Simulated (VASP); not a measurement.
KBr, 2 atoms in the cell. Symmetry: R3m, No. 160, trigonal system. The conventional cell has a = 4.667 Å, b = 4.667 Å, c = 11.432 Å, α = 90.00°, β = 90.00°, γ = 120.00°. Br (site symmetry 3m) has 6 K at 3.25 to 3.35 Å as nearest neighbours. Around K (site symmetry 3m) lie 6 Br at 3.25 to 3.35 Å. 

* Program: VASP 6.6.1
* Task: md scan
* Functional: LDA
* Potentials or basis: VASP PAW LDA potentials, release 64 (Br, K_pv)
* Cutoff: 280 eV
* k mesh: 3 × 3 × 3
* Occupations: gaussian, width 0.03 eV
* Spin: no spin polarisation
* Mode name: optical mode at Gamma along [111]
* Step ang: 0.02
* Start ang: -0.08
* Mode mass amu: 26.2525
* Ladder: scan
* Ladder role: point
* Ladder axis: k_mesh
* Ladder value: 3 × 3 × 3
* Further INCAR settings: ALGO = Normal; EDIFF = 1e-07; ISYM = 0; IBRION = 0; POTIM = 1; NSW = 9

Potentials or basis: VASP PAW LDA potentials, release 64 (Br, K_pv).

The run is started by

```console
$ cat potpaw_LDA.64/Br/POTCAR potpaw_LDA.64/K_pv/POTCAR > POTCAR
$ mpirun -np 2 vasp_std > vasp.out
```

Hardware: 2 MPI ranks on Intel(R) Xeon(R) Platinum 8259CL CPU @ 2.50GHz (Skylake/Cascade Lake), on a shared host.

How long does it take, and how much memory?

It took 13 s on 2 MPI ranks on Intel(R) Xeon(R) Platinum 8259CL CPU @ 2.50GHz (Skylake/Cascade Lake), with other jobs on the host, peak memory 0.14 GiB a rank. Counts: scf iterations 47, k points 14, ion steps 9.
